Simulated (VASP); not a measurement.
# LuNiC2: the relaxed cell at several levels, part 4 of 8

How close do the usual functionals, with and without dispersion, come to the cell of LuNiC2? The start is a computed cell from the Materials Project.

VASP 6.6.1, plane waves and PAW; the level of theory is named at each step.

Still holding for the runs below: The data set Lu_3 holds the 4f electrons frozen in the core, so no f bands or f moments appear. A U on the itinerant d states of such a compound is hard to justify; it moves the bands at the Fermi level.

So far. Step 4 (Magnetic order: antiferromagnetic, q = (1/2, 1/2, 1/2)): The energy lies +0.4 meV an atom from the first pattern, a difference of sampling, since both runs hold the same state. The moments fall under 0.1 μB, and the mesh shows no gap.

## Step 5: Magnetic order: antiferromagnetic, q = (1/2, 1/2, 0)

Level of this step: LDA, DFT+U (Ni d 4 eV), spin-polarised from an antiferromagnetic start, 4f electrons in the core; plane waves and PAW (Lu_3, Ni, C) (VASP).

Next, a pattern with opposite moments, which needs a doubled cell; q is given in the reciprocal vectors of the primitive cell.

INCAR reads:

```
SYSTEM = LuNiC2
PREC = Accurate
ENCUT = 520
EDIFF = 1E-06
NELM = 100
ISMEAR = -1
SIGMA = 0.05
LREAL = .FALSE.
ALGO = Normal
GGA = CA
NBANDS = 39
ISPIN = 2
MAGMOM = 0 0 1 -1 0 0 0 0
LDAU = .TRUE.
LDAUTYPE = 2
LDAUL = -1 2 -1
LDAUU = 0 4 0
LDAUJ = 0 0 0
LDAUPRINT = 1
LASPH = .TRUE.
LMAXMIX = 4
LORBIT = 11
LWAVE = .FALSE.
LCHARG = .FALSE.
KPAR = 8
ISIF = 2
```

POSCAR reads:

```
LuNiC2
1.0
    6.8954063800      0.0000000000      0.0000000000
    3.4477031900      2.2283648400      2.9569991500
    0.0000000000     -2.2283648400      2.9569991500
Lu Ni C
2 2 4
Direct
    0.5008835650      0.9982328700      0.9982328700
    0.0008835650      0.9982328700      0.9982328700
    0.0555473850      0.3889052300      0.3889052300
    0.5555473850      0.3889052300      0.3889052300
    0.8234639700      0.8530720600      0.5447908500
    0.3234639700      0.8530720600      0.5447908500
    0.9776045750      0.5447908500      0.8530720600
    0.4776045750      0.5447908500      0.8530720600
```

KPOINTS reads:

```
Automatic mesh
0
Gamma
6 6 6
0 0 0
```

PAW data sets: Lu_3, Ni and C (PBE family, release 64).

Started as:

```sh
> mpirun -np 8 vasp_std
```

Log:

```text
[... set-up lines as in an earlier step ...]
 entering main loop
       N       E                     dE             d eps       ncg     rms          rms(c)
DAV:   1     0.360706959349E+03    0.36071E+03   -0.23252E+04 18702   0.168E+03
DAV:   2    -0.286415509217E+02   -0.38935E+03   -0.36937E+03 19920   0.672E+02
DAV:   3    -0.695292839831E+02   -0.40888E+02   -0.39831E+02 20995   0.180E+02
DAV:   4    -0.710356253375E+02   -0.15063E+01   -0.14934E+01 19266   0.238E+01
DAV:   5    -0.710758197525E+02   -0.40194E-01   -0.40071E-01 17971   0.500E+00    0.467E+01
DAV:   6    -0.789794578443E+02   -0.79036E+01   -0.11837E+02 18970   0.165E+02    0.476E+01
DAV:   7    -0.624184028152E+02    0.16561E+02   -0.49805E+01 16952   0.115E+02    0.188E+01
DAV:   8    -0.631905019491E+02   -0.77210E+00   -0.12035E+01 20680   0.375E+01    0.160E+01
DAV:   9    -0.628320785518E+02    0.35842E+00   -0.37852E+00 15868   0.303E+01    0.528E+00
DAV:  10    -0.627956668141E+02    0.36412E-01   -0.53555E-01 20640   0.101E+01    0.284E+00
DAV:  11    -0.627782161385E+02    0.17451E-01   -0.55961E-02 16536   0.280E+00    0.178E+00
DAV:  12    -0.627746087302E+02    0.36074E-02   -0.16194E-02 19752   0.116E+00    0.101E+00
DAV:  13    -0.627723810290E+02    0.22277E-02   -0.31849E-03 18008   0.822E-01    0.372E-01
DAV:  14    -0.627720871267E+02    0.29390E-03   -0.12386E-03 19290   0.361E-01    0.198E-01
DAV:  15    -0.627720494410E+02    0.37686E-04   -0.22357E-04 18766   0.135E-01    0.109E-01
DAV:  16    -0.627720292974E+02    0.20144E-04   -0.64904E-05 19696   0.112E-01    0.161E-02
DAV:  17    -0.627720308191E+02   -0.15217E-05   -0.97507E-06 11968   0.314E-02    0.856E-03
DAV:  18    -0.627720309979E+02   -0.17880E-06   -0.14412E-06  8848   0.168E-02
   1 F= -.62772031E+02 E0= -.62764882E+02  d E =-.142984E-01  mag=     0.0000
```

Run time: 79 s. Hardware: 8 MPI ranks of AMD EPYC 9R45, shared host; peak memory 3.6 GiB; 9.8 min of CPU time.

From OUTCAR (step 5):

```text
   k-points           NKPTS =     68   k-points in BZ     NKDIM =     68   number of bands    NBANDS=     39

   ENCUT  =  520.0 eV  38.22 Ry    6.18 a.u.  12.82  9.41  6.88*2*pi/ulx,y,z

   NELECT =      54.0000    total number of electrons

atom =   3  type =  2  l = 2

 onsite density matrix

spin component  1

  0.8807 -0.0000 -0.0000 -0.0002  0.0000
 -0.0000  0.7630  0.0004 -0.0000 -0.0001
 -0.0000  0.0004  0.8946 -0.0000  0.0137
 -0.0002 -0.0000 -0.0000  0.9313 -0.0000
  0.0000 -0.0001  0.0137 -0.0000  0.8912

spin component  2

  0.8806 -0.0000 -0.0000 -0.0002  0.0000
 -0.0000  0.7630  0.0004 -0.0000 -0.0000
 -0.0000  0.0004  0.8946 -0.0000  0.0137
 -0.0002 -0.0000 -0.0000  0.9313 -0.0000
  0.0000 -0.0000  0.0137 -0.0000  0.8912

 occupancies and eigenvectors

  o =  0.7630  v =  0.0000  1.0000 -0.0034 -0.0000  0.0008  0.0000  0.0000  0.0000  0.0000  0.0000      0.0000  0.0000  0.0000  0.0000  0.0000  0.0000  0.0000  0.0000  0.0000  0.0000
  o =  0.7630  v =  0.0000  0.0000  0.0000  0.0000  0.0000  0.0000  1.0000 -0.0034 -0.0000  0.0008      0.0000  0.0000  0.0000  0.0000  0.0000  0.0000  0.0000  0.0000  0.0000  0.0000
  o =  0.8791  v =  0.0000  0.0000  0.0000  0.0000  0.0000  0.0000  0.0028  0.6620 -0.0000 -0.7495      0.0000  0.0000  0.0000  0.0000  0.0000  0.0000  0.0000  0.0000  0.0000  0.0000
  o =  0.8791  v =  0.0000  0.0028  0.6620 -0.0000 -0.7495  0.0000  0.0000  0.0000  0.0000  0.0000      0.0000  0.0000  0.0000  0.0000  0.0000  0.0000  0.0000  0.0000  0.0000  0.0000
  o =  0.8806  v =  0.0000  0.0000  0.0000  0.0000  0.0000 -1.0000  0.0000 -0.0000 -0.0038  0.0000      0.0000  0.0000  0.0000  0.0000  0.0000  0.0000  0.0000  0.0000  0.0000  0.0000
  o =  0.8807  v = -1.0000  0.0000 -0.0000 -0.0038  0.0000  0.0000  0.0000  0.0000  0.0000  0.0000      0.0000  0.0000  0.0000  0.0000  0.0000  0.0000  0.0000  0.0000  0.0000  0.0000
  o =  0.9068  v =  0.0000  0.0000  0.0000  0.0000  0.0000  0.0000 -0.0020 -0.7495 -0.0000 -0.6620      0.0000  0.0000  0.0000  0.0000  0.0000  0.0000  0.0000  0.0000  0.0000  0.0000
  o =  0.9068  v =  0.0000 -0.0020 -0.7495 -0.0000 -0.6620  0.0000  0.0000  0.0000  0.0000  0.0000      0.0000  0.0000  0.0000  0.0000  0.0000  0.0000  0.0000  0.0000  0.0000  0.0000
  o =  0.9313  v =  0.0000  0.0000  0.0000  0.0000  0.0000  0.0038  0.0000 -0.0000 -1.0000  0.0000      0.0000  0.0000  0.0000  0.0000  0.0000  0.0000  0.0000  0.0000  0.0000  0.0000
  o =  0.9313  v =  0.0038  0.0000 -0.0000 -1.0000  0.0000  0.0000  0.0000  0.0000  0.0000  0.0000      0.0000  0.0000  0.0000  0.0000  0.0000  0.0000  0.0000  0.0000  0.0000  0.0000

atom =   4  type =  2  l = 2

 onsite density matrix

spin component  1

spin component  2

 occupancies and eigenvectors

  o =  0.7630  v =  0.0000  0.0000  0.0000  0.0000  0.0000  0.0000  1.0000 -0.0034 -0.0000  0.0008      0.0000  0.0000  0.0000  0.0000  0.0000  0.0000  0.0000  0.0000  0.0000  0.0000
  o =  0.7630  v =  0.0000  1.0000 -0.0034 -0.0000  0.0008  0.0000  0.0000  0.0000  0.0000  0.0000      0.0000  0.0000  0.0000  0.0000  0.0000  0.0000  0.0000  0.0000  0.0000  0.0000
  o =  0.8791  v =  0.0000  0.0028  0.6620 -0.0000 -0.7495  0.0000  0.0000  0.0000  0.0000  0.0000      0.0000  0.0000  0.0000  0.0000  0.0000  0.0000  0.0000  0.0000  0.0000  0.0000
  o =  0.8791  v =  0.0000  0.0000  0.0000  0.0000  0.0000  0.0000  0.0028  0.6620 -0.0000 -0.7495      0.0000  0.0000  0.0000  0.0000  0.0000  0.0000  0.0000  0.0000  0.0000  0.0000
  o =  0.8806  v = -1.0000  0.0000 -0.0000 -0.0038  0.0000  0.0000  0.0000  0.0000  0.0000  0.0000      0.0000  0.0000  0.0000  0.0000  0.0000  0.0000  0.0000  0.0000  0.0000  0.0000
  o =  0.8807  v =  0.0000  0.0000  0.0000  0.0000  0.0000 -1.0000  0.0000 -0.0000 -0.0038  0.0000      0.0000  0.0000  0.0000  0.0000  0.0000  0.0000  0.0000  0.0000  0.0000  0.0000
  o =  0.9068  v =  0.0000 -0.0020 -0.7495 -0.0000 -0.6620  0.0000  0.0000  0.0000  0.0000  0.0000      0.0000  0.0000  0.0000  0.0000  0.0000  0.0000  0.0000  0.0000  0.0000  0.0000
  o =  0.9068  v =  0.0000  0.0000  0.0000  0.0000  0.0000  0.0000 -0.0020 -0.7495 -0.0000 -0.6620      0.0000  0.0000  0.0000  0.0000  0.0000  0.0000  0.0000  0.0000  0.0000  0.0000
  o =  0.9313  v =  0.0038  0.0000 -0.0000 -1.0000  0.0000  0.0000  0.0000  0.0000  0.0000  0.0000      0.0000  0.0000  0.0000  0.0000  0.0000  0.0000  0.0000  0.0000  0.0000  0.0000
  o =  0.9313  v =  0.0000  0.0000  0.0000  0.0000  0.0000  0.0038  0.0000 -0.0000 -1.0000  0.0000      0.0000  0.0000  0.0000  0.0000  0.0000  0.0000  0.0000  0.0000  0.0000  0.0000

 E-fermi :   6.4673

 spin component 1
 k-point     1 :       0.0000    0.0000    0.0000
  band No.  band energies     occupation
    ...
     23       4.1748      1.00000
     24       4.3251      1.00000
     25       4.8323      1.00000
     26       4.8759      1.00000
     27       5.1035      1.00000
     28       6.8892      0.00022
     29       6.9195      0.00012
     30       8.6619      0.00000
     31       9.0438      0.00000
     32       9.4646      0.00000
    ...

 k-point     2 :       0.1667   -0.0000    0.0000
  band No.  band energies     occupation
    ...
     23       4.0501      1.00000
     24       4.1085      1.00000
     25       4.8589      1.00000
     26       4.8794      1.00000
     27       5.2728      1.00000
     28       6.8459      0.00051
     29       7.2478      0.00000
     30       8.3858      0.00000
     31       8.7018      0.00000
     32       9.5448      0.00000
    ...

  Total       -5.1508193     -6.4745787     -7.2542021      0.0000000      0.0009825      0.0000000
  in kB      -90.8154085   -114.1549465   -127.9006853      0.0000000      0.0173226      0.0000000
  external PRESSURE =    -110.9570135 kB  Pullay stress =       0.0000000 kB

 POSITION                                       TOTAL-FORCE (eV/Angst)
 -----------------------------------------------------------------------------------
      6.89541      0.00000      5.90355        -0.000000      0.000319      0.012249
      3.44770      0.00000      5.90355        -0.000000      0.000319      0.012249
      1.72385      0.00000      2.29998         0.000000     -0.005134      0.125839
      5.17155      0.00000      2.29998         0.000000     -0.005134      0.125839
      8.61926      0.68696      4.13348        -0.000000     -0.090484     -0.073284
      5.17155      0.68696      4.13348        -0.000000     -0.090484     -0.073284
      8.61926     -0.68696      4.13348        -0.000000      0.095299     -0.064805
      5.17155     -0.68696      4.13348        -0.000000      0.095299     -0.064805
 -----------------------------------------------------------------------------------
    total drift:                                0.000105     -0.000473      0.000493

  FREE ENERGIE OF THE ION-ELECTRON SYSTEM (eV)
  ---------------------------------------------------
  free  energy   TOTEN  =       -62.7720309979 eV

  energy  without entropy=      -62.7577326420  energy(sigma->0) =      -62.76488182

[... 2 parts as in an earlier step ...]

[... 14 further parts left out ...]
```

Numbers from this step:

```
SCF cycles              : 18
irreducible k-points    : 68
symmetry operations     : 2
free energy (TOTEN)     : -62.7720 eV
energy at zero smearing : -62.7649 eV
Fermi energy            : 6.467 eV
pressure                : -11.10 GPa
```

Force by atom:

```csv
atom,x (eV/Å),y (eV/Å),z (eV/Å),size
Lu1,0.000,0.000,0.012,0.012
Lu2,0.000,0.000,0.012,0.012
Ni3,0.000,-0.005,0.126,0.126
Ni4,0.000,-0.005,0.126,0.126
C5,0.000,-0.090,-0.073,0.116
C6,0.000,-0.090,-0.073,0.116
C7,0.000,0.095,-0.065,0.115
C8,0.000,0.095,-0.065,0.115
```

The energy lies +1.1 meV an atom from the first pattern, a difference of sampling, since both runs hold the same state. The moments fall under 0.1 μB, and the mesh shows no gap.

## Step 6: The orders side by side

This step: collinear orders at LDA, DFT+U (Ni d 4 eV); plane waves and PAW (VASP 6.6.1).

No new run; the numbers come from the runs before.

Patterns, by row:

```
                                 start  atoms  energy less that of the first (meV/atom)  largest site moment (μB)     end state
                         ferromagnetic      4                                         0                         0  non-magnetic
    antiferromagnetic, q = (0, 0, 1/2)      8                                         0                         0  non-magnetic
antiferromagnetic, q = (1/2, 1/2, 1/2)      8                                       0.4                         0  non-magnetic
  antiferromagnetic, q = (1/2, 1/2, 0)      8                                       1.1                         0  non-magnetic
```

All patterns lost their moments. Runs that ended non-magnetic differ by up to 1.1 meV an atom among themselves, which is the error from the unlike meshes of the cells. The session goes on with moments started at or near zero.

(Continued in part 5 of 8.)

[Lines on the potential files, build, host, timing and source positions are cut from VASP's logs without a mark.]

[Logs are printed without paths, hosts, clocks, repeated set-up lines and the standing remarks that a program may print on its own settings, such as how far it seeks lower states.]

[Hosts, paths, dates, database ids (printed as entryN), source tags and the programs' standing remarks are cut or masked in the printed files.]

[A measured line is paired with the nearest computed mode of its activity, which favours agreement.]

[In band tables of VASP the shares of atoms and orbitals are scaled to a sum of 1 inside the atoms' spheres.]
